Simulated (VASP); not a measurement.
# RbFeCl3 (Pm-3m) in VASP: further runs

Aim: see how the results for RbFeCl3 move with the level of theory and the settings. Levels: PBEsol, LDA, BLYP. Tasks: single point.

Everything below comes from runs of VASP 6.6.1. Logs are shortened: lines on timing, memory, paths and dates and some standing lists are left out, and cuts for length are marked.

## Step 1: The structure

Symmetry: Pm-3m, No. 221, cubic system. Conventional cell: a = 4.930 Å, b = 4.930 Å, c = 4.930 Å, α = 90.00°, β = 90.00°, γ = 90.00°. Rb (site symmetry m-3m) is surrounded by 12 Cl at 3.49 Å. Fe (site symmetry m-3m) has 6 Cl at 2.47 Å as nearest neighbours. Cl (site symmetry 4/mmm) is surrounded by 2 Fe at 2.47 Å.

The cell comes from a database or a generator and needn't be the stable form of this composition.

## Step 2: Single point, PBEsol, collinear spin, typed start

INCAR

```
  ALGO = Normal
  EDIFF = 1E-7
  ENCUT = 520
  GGA = PS
  ISIF = 2
  ISMEAR = -1
  ISPIN = 2
  LASPH = T
  LCHARG = T
  LELF = T
  LMAXMIX = 4
  LORBIT = 11
  LREAL = F
  LVHAR = T
  LWAVE = F
  MAGMOM = 0 2.4 0 0 0
  NBANDS = 31
  NELM = 150
  PREC = Accurate
  SIGMA = 0.1
```

KPOINTS

```
k-points
0
Gamma
  4 4 4
```

POSCAR

```
RbFeCl3
1.0
    4.9301220000      0.0000000000      0.0000000000
    0.0000000000      4.9301220000      0.0000000000
    0.0000000000      0.0000000000      4.9301220000
Rb Fe Cl
1 1 3
Direct
    0.5000000000      0.5000000000      0.5000000000
    0.0000000000      0.0000000000      0.0000000000
    0.5000000000      0.0000000000      0.0000000000
    0.0000000000      0.5000000000      0.0000000000
    0.0000000000      0.0000000000      0.5000000000
```

Potentials or basis: VASP PAW PBE potentials, release 64 (Rb_sv, Fe, Cl).

Launch:

```console
cat potpaw_PBE.64/Rb_sv/POTCAR potpaw_PBE.64/Fe/POTCAR potpaw_PBE.64/Cl/POTCAR > POTCAR
mpirun -np 1 vasp_std > vasp.out
```

OUTCAR:

```text
EDIFF = 1E-7
   ENCUT = 520
   GGA = PS
   ISIF = 2
   ISMEAR = -1
   ISPIN = 2
   LASPH = T
   LORBIT = 11
   LREAL = F
   NELM = 150
   PREC = Accurate

 ion  position               nearest neighbor table
   1  0.500  0.500  0.500-   3 3.49   4 3.49   5 3.49   3 3.49   4 3.49   3 3.49   5 3.49   3 3.49
                             4 3.49   5 3.49   4 3.49   5 3.49   2 4.27   2 4.27   2 4.27   2 4.27
   2  0.000  0.000  0.000-   3 2.47   4 2.47   5 2.47   5 2.47   4 2.47   3 2.47   1 4.27   1 4.27
                             1 4.27   1 4.27   1 4.27   1 4.27   1 4.27   1 4.27
   3  0.500  0.000  0.000-   2 2.47   2 2.47   1 3.49   1 3.49   1 3.49   1 3.49
   4  0.000  0.500  0.000-   2 2.47   2 2.47   1 3.49   1 3.49   1 3.49   1 3.49
   5  0.000  0.000  0.500-   2 2.47   2 2.47   1 3.49   1 3.49   1 3.49   1 3.49

  LATTYP: Found a simple cubic cell.
 ALAT       =     4.9301220000

  Lattice vectors:

 A1 = (   4.9301220000,   0.0000000000,   0.0000000000)
 A2 = (   0.0000000000,   4.9301220000,   0.0000000000)
 A3 = (   0.0000000000,   0.0000000000,   4.9301220000)

Analysis of symmetry for initial positions (statically):
=====================================================================
 Subroutine PRICEL returns:
 Original cell was already a primitive cell.

 Routine SETGRP: Setting up the symmetry group for a
 simple cubic supercell.

 Subroutine GETGRP returns: Found 48 space group operations
 (whereof 48 operations were pure point group operations)
 out of a pool of 48 trial point group operations.

The static configuration has the point symmetry O_h .

Analysis of symmetry for dynamics (positions and initial velocities):
=====================================================================
 Subroutine PRICEL returns:
 Original cell was already a primitive cell.

 Routine SETGRP: Setting up the symmetry group for a
 simple cubic supercell.

 Subroutine GETGRP returns: Found 48 space group operations
 (whereof 48 operations were pure point group operations)
 out of a pool of 48 trial point group operations.

The dynamic configuration has the point symmetry O_h .

Analysis of structural, dynamic, and magnetic symmetry:
=====================================================================
 Subroutine PRICEL returns:
 Original cell was already a primitive cell.

 Routine SETGRP: Setting up the symmetry group for a
 simple cubic supercell.

 Subroutine GETGRP returns: Found 48 space group operations
 (whereof 48 operations were pure point group operations)
 out of a pool of 48 trial point group operations.

The overall configuration has the point symmetry O_h .

 Subroutine INISYM returns: Found 48 space group operations
 (whereof 48 operations are pure point group operations),
 and found     1 'primitive' translations

----------------------------------------------------------------------------------------

                                     Primitive cell

  volume of cell :     119.8321

  direct lattice vectors                    reciprocal lattice vectors
     4.930122000  0.000000000  0.000000000     0.202834737  0.000000000  0.000000000
     0.000000000  4.930122000  0.000000000     0.000000000  0.202834737  0.000000000
     0.000000000  0.000000000  4.930122000     0.000000000  0.000000000  0.202834737

  length of vectors
     4.930122000  4.930122000  4.930122000     0.202834737  0.202834737  0.202834737

  position of ions in fractional coordinates (direct lattice)
     0.500000000  0.500000000  0.500000000
     0.000000000  0.000000000  0.000000000
     0.500000000  0.000000000  0.000000000
     0.000000000  0.500000000  0.000000000
     0.000000000  0.000000000  0.500000000

  ion indices of the primitive-cell ions
   primitive index   ion index
                 1           1
                 2           2
                 3           3
                 4           4
                 5           5

----------------------------------------------------------------------------------------

 KPOINTS: k-points

Automatic generation of k-mesh.
[... 25 lines left out ...]
  0.500000  0.000000  0.000000      3.000000
  0.250000  0.250000  0.000000     12.000000
  0.500000  0.250000  0.000000     12.000000
  0.500000  0.500000  0.000000      3.000000
  0.250000  0.250000  0.250000      8.000000
  0.500000  0.250000  0.250000     12.000000
  0.500000  0.500000  0.250000      6.000000
  0.500000  0.500000  0.500000      1.000000
   k-points           NKPTS =     10   k-points in BZ     NKDIM =     10   number of bands    NBANDS=     31
   number of dos      NEDOS =    301   number of ions     NIONS =      5
   total plane-waves  NPLWV =  64000
   dimension x,y,z NGX =    40 NGY =   40 NGZ =   40
   dimension x,y,z NGXF=    80 NGYF=   80 NGZF=   80
   ions per type =               1   1   3
   NGX,Y,Z   is equivalent  to a cutoff of  13.49, 13.49, 13.49 a.u.
   NGXF,Y,Z  is equivalent  to a cutoff of  26.98, 26.98, 26.98 a.u.
 SYSTEM =  unknown system
   PREC   = accura    normal or accurate (medium, high low for compatibility)
   ISTART =      0    job   : 0-new  1-cont  2-samecut
   ICHARG =      2    charge: 1-file 2-atom 10-const
   ISPIN  =      2    spin polarized calculation?
   LNONCOLLINEAR =      F non collinear calculations
   LSORBIT =      F    spin-orbit coupling
   LASPH  =      T    aspherical Exc in radial PAW
   ENCUT  =  520.0 eV  38.22 Ry    6.18 a.u.   9.17  9.17  9.17*2*pi/ulx,y,z
   NELM   =    150;   NELMIN=  2; NELMDL= -5     # of ELM steps
   EDIFF  = 0.1E-06   stopping-criterion for ELM
   LREAL  =      F    real-space projection
   EDIFFG = 0.1E-05   stopping-criterion for IOM
   NSW    =      0    number of steps for IOM
   IBRION =     -1    ionic relax: 0-MD 1-quasi-New 2-CG
   NFREE  =      0    steps in history (QN), initial steepest desc. (CG)
   ISIF   =      2    stress and relaxation
   ISYM   =      2    0-nonsym 1-usesym 2-fastsym
   POTIM  = 0.5000    time-step for ionic-motion
   TEBEG  =    0.0;   TEEND  =   0.0 temperature during run
   PSTRESS=    0.0 pullay stress
   NELECT =      38.0000    total number of electrons
   NUPDOWN=      -1.0000    fix difference up-down
   EMIN   =  10.00;   EMAX   =-10.00  energy-range for DOS
   EFERMI =   0.00;   METHOD = LEGACY
   ISMEAR =    -1;   SIGMA  =   0.10  broadening in eV -4-tet -1-fermi 0-gaus
   EFERMI_NEDOS =   21; number of points for ismear=-14 and -15
   IALGO  =     38    algorithm
   IMIX   =      4    mixing-type and parameters
     AMIX     =   0.40;   BMIX     =  1.00
     AMIX_MAG =   1.60;   BMIX_MAG =  1.00
  volume/ion in A,a.u.               =      23.97       161.73
  Fermi-wavevector in a.u.,A,eV,Ry     =   1.116379  2.109651 16.956972  1.246302
  Thomas-Fermi vector in A             =   2.252992
   LORBIT       =     11    0 simple, 1 ext, 2 COOP (PROOUT), +10 PAW based schemes
   GGA     = PS    functional components
   LHFCALC =     F    Hartree Fock is set to
   AEXX    =    0.0000 exact exchange contribution
   IVDW    =     0    specifies the selected vdW correction
   LEPSILON=     F    determine dielectric tensor
   LRPA    =     F    only Hartree local field effects (RPA)
 spin polarized calculation
  energy-cutoff  :      520.00
  volume of cell :      119.83
 maximum number of plane-waves:      3239
 NGX is ok and might be reduce to    40
   NGX = 19   NGY = 19   NGZ = 19

 number of electron      38.0000000 magnetization       3.9922935

 Free energy of the ion-electron system (eV)
  ---------------------------------------------------
  ext. energy  EPLUGINS =         0.00000000
  ---------------------------------------------------
  free energy    TOTEN  =       -21.86095966 eV

  energy without entropy =      -21.72716985  energy(sigma->0) =      -21.79406475

 E-fermi :   2.3982     XC(G=0):  -9.1131

 val. band max:        2.3453767887   @ k =   0.2500   0.2500   0.0000
 cond. band min:       2.4440809931   @ k =   0.2500   0.2500   0.2500
 fundamental gap:      0.0987042043
 Fermi energy:         2.3982054631

 spin component 1

 k-point     1 :       0.0000    0.0000    0.0000
  band No.  band energies     occupation
      1     -23.7566      1.00000
      2     -13.5908      1.00000
      3     -12.6889      1.00000
      4     -12.6889      1.00000
      5      -7.9101      1.00000
      6      -7.9101      1.00000
[... 329 lines left out ...]
     30      10.7410      0.00000
     31      11.3349      0.00000
 Fermi energy:         2.3982054631

 spin component 2

 k-point     1 :       0.0000    0.0000    0.0000
  band No.  band energies     occupation
      1     -23.7558      1.00000
      2     -13.4412      1.00000
      3     -12.5361      1.00000
      4     -12.5361      1.00000
      5      -7.9082      1.00000
      6      -7.9082      1.00000
[... 329 lines left out ...]
     30      10.7539      0.00000
     31      12.3371      0.00000

------------------------ aborting loop because EDIFF is reached ----------------------------------------

  FORCE on cell =-STRESS in cart. coord.  units (eV):
  Direction    XX          YY          ZZ          XY          YZ          ZX
  --------------------------------------------------------------------------------------
  -------------------------------------------------------------------------------------
  Total       -0.9176237     -0.9176237     -0.9176237      0.0000000     -0.0000000      0.0000000
  in kB      -12.2688035    -12.2688035    -12.2688035      0.0000000     -0.0000000      0.0000000
  external PRESSURE =     -12.2688035 kB  Pullay stress =       0.0000000 kB

 VOLUME and BASIS-vectors are now :
 -----------------------------------------------------------------------------
  energy-cutoff  :      520.00
  volume of cell :      119.83
      direct lattice vectors                 reciprocal lattice vectors
     4.930122000  0.000000000  0.000000000     0.202834737  0.000000000  0.000000000
     0.000000000  4.930122000  0.000000000     0.000000000  0.202834737  0.000000000
     0.000000000  0.000000000  4.930122000     0.000000000  0.000000000  0.202834737

 POSITION                                       TOTAL-FORCE (eV/Angst)
 -----------------------------------------------------------------------------------
      2.46506      2.46506      2.46506         0.000000      0.000000      0.000000
      0.00000      0.00000      0.00000         0.000000      0.000000      0.000000
      2.46506      0.00000      0.00000         0.000000      0.000000      0.000000
      0.00000      2.46506      0.00000         0.000000      0.000000      0.000000
      0.00000      0.00000      2.46506         0.000000      0.000000      0.000000
 -----------------------------------------------------------------------------------
    total drift:                                0.000000      0.000000     -0.000000

  FREE ENERGIE OF THE ION-ELECTRON SYSTEM (eV)
  ---------------------------------------------------
  free  energy   TOTEN  =       -21.8609596552 eV

  energy  without entropy=      -21.7271698523  energy(sigma->0) =      -21.79406475

 total charge

# of ion       s       p       d       tot
------------------------------------------
    1        1.934   5.352   0.019   7.305
    2        0.272   0.301   6.040   6.613
    3        1.583   3.519   0.000   5.102
    4        1.583   3.519   0.000   5.102
    5        1.583   3.519   0.000   5.102
--------------------------------------------------
tot          6.956  16.209   6.059  29.224

 magnetization (x)

# of ion       s       p       d       tot
------------------------------------------
    1        0.000   0.001  -0.000   0.001
    2        0.033   0.031   3.468   3.531
    3        0.009   0.084   0.000   0.093
    4        0.009   0.084   0.000   0.093
    5        0.009   0.084   0.000   0.093
--------------------------------------------------
tot          0.060   0.282   3.468   3.810
```

Run time: 39 s. Hardware: 1 thread of Intel Xeon 6975P-C (Granite Rapids), shared host; peak memory 0.3 GiB.

What came out:

- Free energy: -21.8610 eV
- Pressure: -1.2 GPa
- Band gap on the k mesh: none (metal or under the smearing width)
- Net moment: 3.99 μB per cell
- Site moments: Rb +0.00; Fe +3.53; Cl +0.09 μB
- Valence electrons inside the program's atomic spheres: Rb 7.30; Fe 6.61; Cl 5.10

Levels at points of the mesh, in eV from the Fermi level:
Spin up:
```
           k point  band 19  band 20  band 21  band 22  band 23  band 24
(0.00, 0.00, 0.00)    -2.56    -2.56    -2.56     1.64     3.64     4.63
(0.50, 0.00, 0.00)    -2.30    -2.30    -2.20     4.46     5.55     6.03
(0.50, 0.50, 0.00)    -2.36    -2.18    -0.38     6.19     6.19     6.53
(0.50, 0.50, 0.50)    -2.15    -0.37    -0.37     4.66     4.66     4.66
```
Spin down:
| k point | band 12 | band 13 | band 14 | band 15 | band 16 | band 17 | band 18 | band 19 | band 20 | band 21 |
| --- | --- | --- | --- | --- | --- | --- | --- | --- | --- | --- |
| (0.00, 0.00, 0.00) | -2.85 | -2.85 | -2.43 | -2.43 | -2.43 | -0.42 | -0.42 | -0.42 | 0.29 | 0.29 |
| (0.50, 0.00, 0.00) | -3.42 | -3.42 | -3.14 | -2.68 | -2.68 | -0.40 | 0.22 | 0.22 | 0.29 | 0.82 |
| (0.50, 0.50, 0.00) | -3.56 | -3.56 | -3.22 | -3.22 | -2.07 | 0.22 | 0.22 | 0.38 | 0.48 | 2.31 |
| (0.50, 0.50, 0.50) | -4.21 | -4.21 | -2.04 | -2.04 | -2.04 | 0.42 | 0.42 | 0.42 | 2.32 | 2.32 |

Caveat: the PAW data sets were made with another functional, which shifts forces and pressure a little; a cell with one magnetic atom can't hold antiferromagnetic order, which such compounds often take; semilocal functionals often make such compounds metallic where correlation or magnetic order opens a gap, which also shifts bond lengths.

(Part 1 of 2 ends here.)
